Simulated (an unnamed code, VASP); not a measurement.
# N: VASP beside the unnamed code

Wanted: the spread between two codes on one cell, functional and k mesh. Of the first pair: The cell is taken from a series of runs on this material, whose earlier steps may have relaxed, scaled, displaced or heated it; both programs get it as it stands.

Method: plane waves, with VASP 6.6.1 beside it; LDA and BLYP, in the unnamed code.

**1. Starting point**

It takes space group Fm-3m (No. 225, cubic). Conventional cell: a = 3.041 Å, b = 3.041 Å, c = 3.041 Å, α = 90.00°, β = 90.00°, γ = 90.00°. Nearest to N lie 12 N at 2.15 Å.

Coordinates:

```cif
data_structure
_symmetry_space_group_name_H-M 'P 1'
_symmetry_Int_Tables_number 1
_cell_length_a 2.1502
_cell_length_b 2.1502
_cell_length_c 2.1502
_cell_angle_alpha 60.000
_cell_angle_beta 60.000
_cell_angle_gamma 60.000
_cell_volume 7.03
loop_
_atom_site_label
_atom_site_type_symbol
_atom_site_fract_x
_atom_site_fract_y
_atom_site_fract_z
_atom_site_occupancy
N1 N 0.00000 0.00000 0.00000 1
```

**2. VASP: relaxation of cell and atoms, LDA, pair 1**

The relaxed volume is the usual yardstick between codes: in a stiff, nearly cubic crystal its relative difference is about their pressure difference at one cell divided by the bulk modulus.

Lines of VASP's logs that name or quote its potential files are left out.

Contents of INCAR:

```
SYSTEM = N
PREC = Accurate
ENCUT = 600
EDIFF = 1E-07
NELM = 120
ISMEAR = 1
SIGMA = 0.15
LREAL = .FALSE.
ALGO = Normal
GGA = CA
NBANDS = 8
LORBIT = 11
LWAVE = .FALSE.
LCHARG = .FALSE.
ISIF = 3
IBRION = 2
NSW = 80
EDIFFG = -0.005
LASPH = .TRUE.
GGA_COMPAT = .FALSE.
NELMIN = 4
```

Contents of POSCAR:

```
N
1.0
    0.0000000000      1.5204250000      1.5204250000
    1.5204250000      0.0000000000      1.5204250000
    1.5204250000      1.5204250000      0.0000000000
N
1
Direct
    0.0000000000      0.0000000000      0.0000000000
```

Contents of KPOINTS:

```
Automatic mesh
0
Gamma
20 20 20
0 0 0
```

PAW data sets: N (LDA family, release 64).

Launch:

```console
$ mpirun -np 1 vasp_std
```

Numbers of over 12 decimals in the logs are rounded to 6 here.

Output:

```text
[banner, memory and clock lines left out]
running    1 mpi-ranks, on    1 nodes
 distrk:  each k-point on    1 cores,    1 groups
 distr:  one band on    1 cores,    1 groups

 POSCAR found type information on POSCAR N
 POSCAR found :  1 types and       1 ions
 LDA part: xc-table for (Slater(with rela. corr.)+CA(PZ))
 , standard interpolation
 POSCAR, INCAR and KPOINTS ok, starting setup
 FFT: planning ... GRIDC
 FFT: planning ... GRID_SOFT
 FFT: planning ... GRID
 WAVECAR not read
 entering main loop
       N       E                     dE             d eps       ncg     rms          rms(c)
DAV:   1    -0.423983245412E+00   -0.42398E+00   -0.29097E+03  4464   0.603E+02
DAV:   2    -0.472968638597E+01   -0.43057E+01   -0.40258E+01  5176   0.558E+01
DAV:   3    -0.473829249586E+01   -0.86061E-02   -0.85543E-02  4656   0.279E+00
DAV:   4    -0.473829477819E+01   -0.22823E-05   -0.22823E-05  5720   0.470E-02
DAV:   5    -0.473829477839E+01   -0.19963E-09   -0.39355E-09  4608   0.402E-04    0.923E-01
DAV:   6    -0.473725311058E+01    0.10417E-02   -0.29190E-03  4248   0.375E-01    0.521E-01
DAV:   7    -0.473739771565E+01   -0.14461E-03   -0.18395E-03  4152   0.306E-01    0.112E-01
DAV:   8    -0.473743598077E+01   -0.38265E-04   -0.36561E-05  4272   0.563E-02    0.551E-03
DAV:   9    -0.473743606039E+01   -0.79620E-07   -0.11288E-07  5008   0.416E-03
   1 F= -.47374361E+01 E0= -.47377864E+01  d E =-.473744E+01
 curvature:   0.00 expect dE= 0.000E+00 dE for cont linesearch  0.000E+00
 trial: gam= 0.00000 g(F)=  0.286E-67 g(S)=  0.536E-05 ort = 0.000E+00 (trialstep = 0.100E+01)
 search vector abs. value=  0.536E-05
 bond charge predicted
       N       E                     dE             d eps       ncg     rms          rms(c)
DAV:   1    -0.473744693440E+01   -0.10954E-04   -0.34462E-04  4112   0.152E-01    0.201E-02
DAV:   2    -0.473743945493E+01    0.74795E-05   -0.10374E-05  4176   0.236E-02    0.878E-03
DAV:   3    -0.473743770843E+01    0.17465E-05   -0.59389E-06  4168   0.168E-02    0.925E-04
DAV:   4    -0.473743769610E+01    0.12326E-07   -0.11540E-08  2200   0.148E-03
   2 F= -.47374377E+01 E0= -.47377814E+01  d E =-.163571E-05
 trial-energy change:   -0.000002  1 .order   -0.000002   -0.000005    0.000002
 step:   0.7065(harm=  0.7065)  dis= 0.00000  next Energy=    -4.737438 (dE=-0.189E-05)
 reached required accuracy - stopping structural energy minimisation
```

Parts of OUTCAR (step 2):

```text
ion  position               nearest neighbor table
   1  0.000  0.000  0.000-

  LATTYP: Found a face centered cubic cell.
 ALAT       =     3.0408500000

 Subroutine GETGRP returns: Found 48 space group operations
 (whereof 48 operations were pure point group operations)

The static configuration has the point symmetry O_h .

 Found    256 irreducible k-points:

   k-points           NKPTS =    256   k-points in BZ     NKDIM =    256   number of bands    NBANDS=      8

   dimension x,y,z NGX =    18 NGY =   18 NGZ =   18
   dimension x,y,z NGXF=    36 NGYF=   36 NGZF=   36

   ENCUT  =  600.0 eV  44.10 Ry    6.64 a.u.   4.29  4.29  4.29*2*pi/ulx,y,z

   NELECT =       5.0000    total number of electrons

 k-points in reciprocal lattice and weights: Automatic mesh
   0.00000000  0.00000000  0.00000000       0.000
   0.05000000  0.00000000  0.00000000       0.001
   0.10000000  0.00000000  0.00000000       0.001
   0.15000000  0.00000000  0.00000000       0.001
   0.20000000  0.00000000  0.00000000       0.001
   0.25000000  0.00000000  0.00000000       0.001
   0.30000000  0.00000000  0.00000000       0.001
   0.35000000  0.00000000  0.00000000       0.001
   0.40000000  0.00000000  0.00000000       0.001
[...]
-0.30000000  0.50000000  0.20000000       0.002
  -0.25000000  0.50000000  0.25000000       0.001

 average (electrostatic) potential at core
       1 -64.2572

 E-fermi :   6.2131

 k-point     1 :       0.0000    0.0000    0.0000
  band No.  band energies     occupation
      1     -14.6657      2.00000
      2      10.5869      0.00000
      3      10.5869      0.00000
      4      10.5869      0.00000
      5      31.4782      0.00000
      6      38.8739      0.00000
    ...

 k-point     2 :       0.0500    0.0000    0.0000
  band No.  band energies     occupation
      1     -14.5684      2.00000
      2      10.3320      0.00000
      3      10.5506      0.00000
      4      10.5506      0.00000
      5      31.5436      0.00000
      6      37.7562      0.00000
    ...

 k-point     3 :       0.1000    0.0000    0.0000
  band No.  band energies     occupation
      1     -14.2773      2.00000
      2       9.5879      0.00000
      3      10.4469      0.00000
      4      10.4469      0.00000
      5      31.7152      0.00000
      6      35.9239      0.00000
    ...

  Total       -0.0025273     -0.0025273     -0.0025273      0.0000000     -0.0000000     -0.0000000
  in kB       -0.5755268     -0.5755268     -0.5755268      0.0000000     -0.0000000     -0.0000000
  external PRESSURE =      -0.5755268 kB  Pullay stress =       0.0000000 kB

  energy-cutoff  :      600.00
  volume of cell :        7.04
      direct lattice vectors                 reciprocal lattice vectors
    -0.000000000  1.520871291  1.520871291    -0.328758918  0.328758918  0.328758918
     1.520871291  0.000000000  1.520871291     0.328758918 -0.328758918  0.328758918
     1.520871291  1.520871291  0.000000000     0.328758918  0.328758918 -0.328758918

 POSITION                                       TOTAL-FORCE (eV/Angst)
 -----------------------------------------------------------------------------------
      1.52087      1.52087      0.00000         0.000000     -0.000000     -0.000000
 -----------------------------------------------------------------------------------
    total drift:                                0.000000      0.000000      0.000000

  FREE ENERGIE OF THE ION-ELECTRON SYSTEM (eV)
  ---------------------------------------------------
  free  energy   TOTEN  =        -4.7374376961 eV

  energy  without entropy=       -4.7384687733  energy(sigma->0) =       -4.73778139

 reached required accuracy - stopping structural energy minimisation

 total charge
# of ion       s       p       d       tot
------------------------------------------
    1        1.426   1.845   0.000   3.270

[... 3 further parts left out ...]
```

This run has no spin polarisation. Its electron count is odd, so without a moment it is a metal by construction. The run keeps the 48 symmetry operations of its start, so it cannot find a distortion of lower symmetry.

**3. The unnamed code: relaxation of cell and atoms, LDA, pair 1**

The unnamed code runs on its default PAW (the set named soft_2) files.

The same cell, functional (in two slightly different forms), mesh and smearing now go to the unnamed code, which takes its cutoff from its data sets.

Contents of input.yaml:

```yaml
crystal:
  lattice:
    - [0.0, 1.5204246002, 1.5204246002]
    - [1.5204246002, 0.0, 1.5204246002]
    - [1.5204246002, 1.5204246002, 0.0]
  atoms:
    - { symbol: "N", position: [0.0, 0.0, 0.0] }
kpoints:
  mp_grid: { grid: [20, 20, 20] }
hamiltonian:
  xc: lda
scf:
  occupations: { method: methfessel_paxton, width: 0.15 }
output:
  forces: true
  stress: true
  eigenvalues: true
relax:
  adjacent_minimum: "off"
  f_tol: 0.001
  max_steps: 60
  cell: { stress_tol: 0.01 }
```

Launch:

```console
$ dft run input.yaml --threads 4 --pin off --max-ram 7168MiB --backend cpu --events-out ev --progress --plain --runs-dir out
```

Output:

```text
Engine: dft, aarch64-unknown-linux-gnu
Pseudopotentials: kind: paw
Pseudopotential: N, paw, valence charge 5, recommended cutoff 420 eV (normal), N.paw
Functional definition: SPW92
  exchange = slater_x
  correlation = pw_c
Crystal: 1 atoms, lattice volume = 7.030 Å³
Basis set: ecut = 420 eV, 137 PW (Γ)
Bands: 7, of which v1, the nominal top of the filled ones, is band 3 counted from 1 (2 counted from 0)
Symmetry: 48 space group operations
Space group: Fm-3m (ITA 225), of the structure as read, at distance tolerance 1.9e-5 Å
k-points: 256 of 8000
Non-local potential: N, projectors of the file, l = 0: 2, l = 1: 2, l = 2: 1
PAW form: soft (Blöchl's): semilocal exchange-correlation on the pseudo side does not see the compensation charge
PAW frozen core: N, regenerated for the run's functional, and the local potential with it (the file was generated under x = pbe(κ = 0.804, μ = 0.219515), c = pbe(β = 0.066725))
PAW one-centre angular grid: N, 110 points (default); XC on 64 Gauss nodes
Initial density: superposition of atomic densities (neutral atoms: chi_scale 0, normalization atom), corrected by the library's trained network
Initial wavefunctions: pseudopotential atomic-orbital guess
Functional: x = slater, c = lda
SCF iter   1: F=—  HF=-369.462061 eV  |F-HF|=—  |Δ(HF+E_count)|=         —  Δρ=9.38e-3  dr2=3.80e-3  ethr=1.77e-3  ⟨swp⟩=5.0  Hψ=12652  notcnv=0
preconditioner: auto → none  [metal: Δε(μ)=0.059 eV  Ē_g=25.477 eV  σ=0.150 eV  W_gap=0.32  n_scr=0 (ndim 8)  ℏωp=31.3 eV  f_vac=0.000  D(μ)=0.48/eV (n_scr^D=0)]
SCF iter   2: F=—  HF=-369.460229 eV  |F-HF|=—  |Δ(HF+E_count)|=   1.83e-3  S|Δr|=    0.00e0  Δρ=4.21e-3  dr2=7.32e-4  ethr=7.60e-5  ⟨swp⟩=1.0  Hψ=3840  notcnv=0
SCF iter   3: F=—  HF=-369.460026 eV  |F-HF|=—  |Δ(HF+E_count)|=   2.03e-4  S|Δr|=    0.00e0  Δρ=1.12e-3  dr2=4.52e-5  ethr=1.46e-5  ⟨swp⟩=2.2  Hψ=2229  notcnv=0
SCF iter   4: F=—  HF=-369.460018 eV  |F-HF|=—  |Δ(HF+E_count)|=   8.03e-6  S|Δr|=    0.00e0  Δρ=8.92e-4  dr2=3.39e-5  ethr=9.05e-7  ⟨swp⟩=2.0  Hψ=2303  notcnv=0
SCF iter   5: F=—  HF=-369.460007 eV  |F-HF|=—  |Δ(HF+E_count)|=   1.09e-5  S|Δr|=    0.00e0  Δρ=4.95e-4  dr2=1.04e-5  ethr=6.78e-7  ⟨swp⟩=1.0  Hψ=1678  notcnv=0
SCF iter   6: F=—  HF=-369.460003 eV  |F-HF|=—  |Δ(HF+E_count)|=   4.50e-6  S|Δr|=    0.00e0  Δρ=1.30e-4  dr2=7.25e-7  ethr=2.09e-7  ⟨swp⟩=1.7  Hψ=2073  notcnv=0
SCF iter   7: F=-369.460003 eV  HF=-369.460003 eV  |F-HF|=9.99e-9  |Δ(HF+E_count)|=   3.27e-7  S|Δr|=    0.00e0  Δρ=1.81e-5  dr2=1.41e-8  ethr=2.00e-9  ⟨swp⟩=3.5  Hψ=6799  notcnv=0
SCF 1 converged in 7 iterations: F = -369.460003 eV  dr2 = 1.41e-8
  greatest PAW one-centre occupation: 0.876 electrons in one spin orbital (limit 2), on the N atom at site 0 (counted from 0), in its partial waves of l = 0
relax step   1: F+E_penalty+E_count = -369.46000263 eV  Δ(F+E_penalty+E_count) = +0.000e0 eV  max|allowed force component| = 0.000e0 eV/Å  Δτ_max = 0.0000 Å  P = +0.001 GPa  Ω = 7.030 Å³  (7 SCF iters, dr2 threshold 1.00e-7 eV, accepted)
Initial density: handed on by an earlier stage of this run
Initial wavefunctions: pseudopotential atomic-orbital guess (no wavefunctions were taken with the density)
iter 1 solved again at ethr=1.70e-6 eV; its pass at ethr=3.10e-3 eV (dr2=8.52e-5 eV) is discarded
SCF iter   1: F=—  HF=-369.460003 eV  |F-HF|=—  |Δ(HF+E_count)|=         —  Δρ=1.85e-5  dr2=1.44e-8  ethr=1.70e-6  ⟨swp⟩=2.2  Hψ=17041  notcnv=0
eigensolver tolerance schedule: the retry pair's looser diagonalisation over-reported the residual by 5899.98 of it (diagonalisation noise at an unbounded share of the residual, at the tolerance the schedule requests for it); recorded, not acted on — ethr = c·dr2/N_el stays at c = 1.0e-1
preconditioner: auto → none  [metal: Δε(μ)=0.053 eV  Ē_g=25.490 eV  σ=0.150 eV  W_gap=0.29  n_scr=0 (ndim 8)  ℏωp=31.3 eV  f_vac=0.000  D(μ)=0.49/eV (n_scr^D=0)]
SCF iter   2: F=—  HF=-369.460003 eV  |F-HF|=—  |Δ(HF+E_count)|=   3.29e-7  S|Δr|=    0.00e0  Δρ=4.65e-6  dr2=8.11e-10  ethr=2.89e-10  ⟨swp⟩=2.2  Hψ=2415  notcnv=0
SCF iter   3: F=—  HF=-369.460003 eV  |F-HF|=—  |Δ(HF+E_count)|=  2.98e-10  S|Δr|=    0.00e0  Δρ=9.86e-7  dr2=1.54e-11  ethr=1.62e-11  ⟨swp⟩=1.8  Hψ=2209  notcnv=0
SCF iter   4: F=—  HF=-369.460003 eV  |F-HF|=—  |Δ(HF+E_count)|=    0.00e0  S|Δr|=    0.00e0  Δρ=1.80e-7  dr2=4.31e-13  ethr=3.09e-13 (applied; sched 1.00e-12)  ⟨swp⟩=1.0  Hψ=1792  notcnv=0
SCF iter   5: F=-369.460003 eV  HF=-369.460003 eV  |F-HF|=5.68e-14  |Δ(HF+E_count)|=  5.68e-14  S|Δr|=    0.00e0  Δρ=2.53e-8  dr2=6.83e-15  ethr=1.00e-12  ⟨swp⟩=3.0  Hψ=3835  notcnv=0
SCF 2 converged in 5 iterations: F = -369.460003 eV  dr2 = 6.83e-15
relax step   2: F+E_penalty+E_count = -369.46000264 eV  Δ(F+E_penalty+E_count) = -3.635e-9 eV  max|allowed force component| = 0.000e0 eV/Å  Δτ_max = 0.0000 Å  P = -0.001 GPa  Ω = 7.030 Å³  stress off target by 8.29e-4 GPa  SCF on the basis re-selected at this cell (its energy is not comparable with the rows above)  (5 SCF iters)
basis re-selected at this cell: Δ(F+E_penalty+E_count) = -3.635e-9 eV, ΔP = -0.002 GPa vs the last step (what re-selecting the basis moved, of the pressure what is left beyond the Pulay correction that the steps carried, after the strain that the cell walked since its last selection, with what the two solves' SCF thresholds leave and, on support functions, any second-order correction that the steps lacked; it is no measure of the basis error at this ecutwfc). This SCF's stress stands 8.29e-4 GPa from its target on what of the cell is left free (relax.cell.stress_tol is 1.00e-2 GPa) and its largest allowed force component is 0.00e0 eV/Å (relax.f_tol is 1.00e-3 eV/Å): [rest of the remark cut]
SCF converged after 5 iterations
Stability not checked: this state was not tested for a lower state beside it, because cold or Methfessel-Paxton smearing, or corrected tetrahedra, fill the levels in a way that the test cannot read (fill_not_monotonic; see scf.lower_state_search)
Free energy (F): -369.460003 eV
Harris-Foulkes:  -369.460003 eV  (|F-HF|=5.68e-14)
Internal energy: -369.461028 eV  (E = F + TS)
E sigma→0 (E₀):  -369.460259 eV
Entropy (-TS):   0.001026 eV (1.026 meV/atom)
Fermi energy:    9.216694 eV
--- Per-component energies (eV) ---
  E_band       = 6.976685
  E_kinetic    = 119.384060
  E_local      = -116.487261  (includes V_loc(G=0)·N_el)
  E_nonlocal   = 49.113002
  E_hartree    = 22.609260
  E_xc         = -57.295645
  E_vxc        = -73.083649  (∫ρ·V_xc dr)
  E_paw        = -115.474948  (= ΣΔE_a)
  E_vpaw       = -17.168049  (= ΣTr[D̂ρ^β])
  E_aug_tail   = 0.000062  (compensation charges beyond the density's cutoff)
  E_ewald      = -271.389602
  E_core_change = 0.080044  (= ΣΔE_core)
  E_smearing   = 0.001026  (= −TS)
  E_closure    = 0.000000  (closes the sum)
  Σ components = -369.460003   (vs F -369.460003, Δ=0.00e0)
--- Forces (eV/Å), atoms counted from 1 ---
  atom   1  N      0.00000000     0.00000000     0.00000000
  max |Σ_I F_I| component: 5.14e-33 eV/Å
--- Stress (GPa, compression-positive) ---
       -0.000829      -0.000000      -0.000000
        0.000000      -0.000829      -0.000000
        0.000000       0.000000      -0.000829
  P = ⅓ Tr σ = -0.0008 GPa (-0.008 kbar)
--- Band table (eV; the first three rows and the last of 256) ---
  k-point 0: bands = ["-11.6826", "13.5960", "13.5960", "13.5960", "34.4914", "41.8582", "41.8582"]
  k-point 1: bands = ["-11.5851", "13.3411", "13.5599", "13.5599", "34.5568", "40.7302", "41.9815"]
  k-point 2: bands = ["-11.2937", "12.5937", "13.4560", "13.4560", "34.7282", "38.8972", "42.2905"]
  k-point 255: bands = ["-0.7473", "4.7903", "4.7903", "7.5743", "28.5351", "36.4979", "36.4979"]
--- Relaxed structure (1 steps of the walk, 1 accepted, 1 SCFs on fresh bases) ---
  F+E_penalty+E_count = -369.46000264 eV   max|allowed force component| = 0.000e0 eV/Å   (the final SCF, on the basis selected at the relaxed cell)
  cell:  # Å, volume = 7.0295 Å³
    - [0.0, 1.5204246002, 1.5204246002]
    - [1.5204246002, 0.0, 1.5204246002]
    - [1.5204246002, 1.5204246002, 0.0]
  atoms:
    - { symbol: N, position: [0.0, 0.0, 0.0] }
```

Run time: 0.85 s. Hardware: 4 threads of Arm Neoverse V2, shared host.

In the SCF lines HF is the Harris–Foulkes energy and dr2 the Hartree energy of the density residual, in eV; the loop may stop once dr2 is under the threshold and the program's other checks hold. Hψ counts applications of the Hamiltonian.

**4. Comparison**

Known differences besides the potentials themselves: the two LDA forms differ slightly; the cutoff is 420 eV in the unnamed code and 600 eV in VASP; VASP's log shows a relativistic correction to its local exchange, the unnamed code's none; the unnamed code adds a Pulay correction to the stress that steers its cell, VASP none. Total energies have different zeros and are not compared.

Compared:

```
                                         quantity  unnamed  VASP  difference
                                      volume (Å³)    7.03   7.04     -0.09 %
edge a after relaxation, in the typed setting (Å)   2.150  2.151     -0.03 %
```

**5. The unnamed code: relaxation of cell and atoms, LDA, pair 2**

The relaxed volume is the usual yardstick between codes: in a stiff, nearly cubic crystal its relative difference is about their pressure difference at one cell divided by the bulk modulus.

The cell is taken from a series of runs on this material, whose earlier steps may have relaxed, scaled, displaced or heated it; both programs get it as it stands.

input.yaml, the sections that differ from step 3:

```yaml
crystal:
  lattice:
    - [0.0, 1.5217471437, 1.5217471437]
    - [1.5217471437, 0.0, 1.5217471437]
    - [1.5217471437, 1.5217471437, 0.0]
  atoms:
    - { symbol: "N", position: [0.0, 0.0, 0.0] }
scf:
  occupations: { method: gaussian, width: 0.1 }
relax:
  adjacent_minimum: "off"
  f_tol: 0.005
  max_steps: 80
  cell: { stress_tol: 0.05 }
# kpoints, hamiltonian, output: as in step 3
```

Output:

```text
[...]
Crystal: 1 atoms, lattice volume = 7.048 Å³
Basis set: ecut = 420 eV, 137 PW (Γ)
Bands: 7, of which v1, the nominal top of the filled ones, is band 3 counted from 1 (2 counted from 0)
Symmetry: 48 space group operations
[...]
k-points: 256 of 8000
[...]
0.000000      -0.024223       0.000000
        0.000000       0.000000      -0.024223
  P = ⅓ Tr σ = -0.0242 GPa (-0.242 kbar)
--- Band table (eV; the first three rows and the last of 256) ---
[...]
--- Relaxed structure (3 steps of the walk, 3 accepted, 1 SCFs on fresh bases) ---
[...]
cell:  # Å, volume = 7.0339 Å³
    - [0, 1.520742, 1.520742]
    - [1.520742, 0, 1.520742]
    - [1.520742, 1.520742, 0]
  atoms:
    - { symbol: N, position: [0.0, 0.0, 0.0] }
[key lines of the parts left out:]
SCF converged after 4 iterations
Free energy (F): -369.461627 eV
Fermi energy:    9.202297 eV
```

The job ended after 1.3 s (4 threads of Arm Neoverse V2, shared host).

(Continued in part 2 of 2.)

[Lines on the potential files, build, host, timing and source positions are cut from VASP's logs without a mark.]

[Logs are printed without paths, hosts, clocks, repeated set-up lines and the standing remarks that a program may print on its own settings, such as how far it seeks lower states.]

[Hosts, paths, dates, database ids (printed as entryN), source tags and the programs' standing remarks are cut or masked in the printed files.]

[VASP runs that did not converge can be left out without a line of their own.]
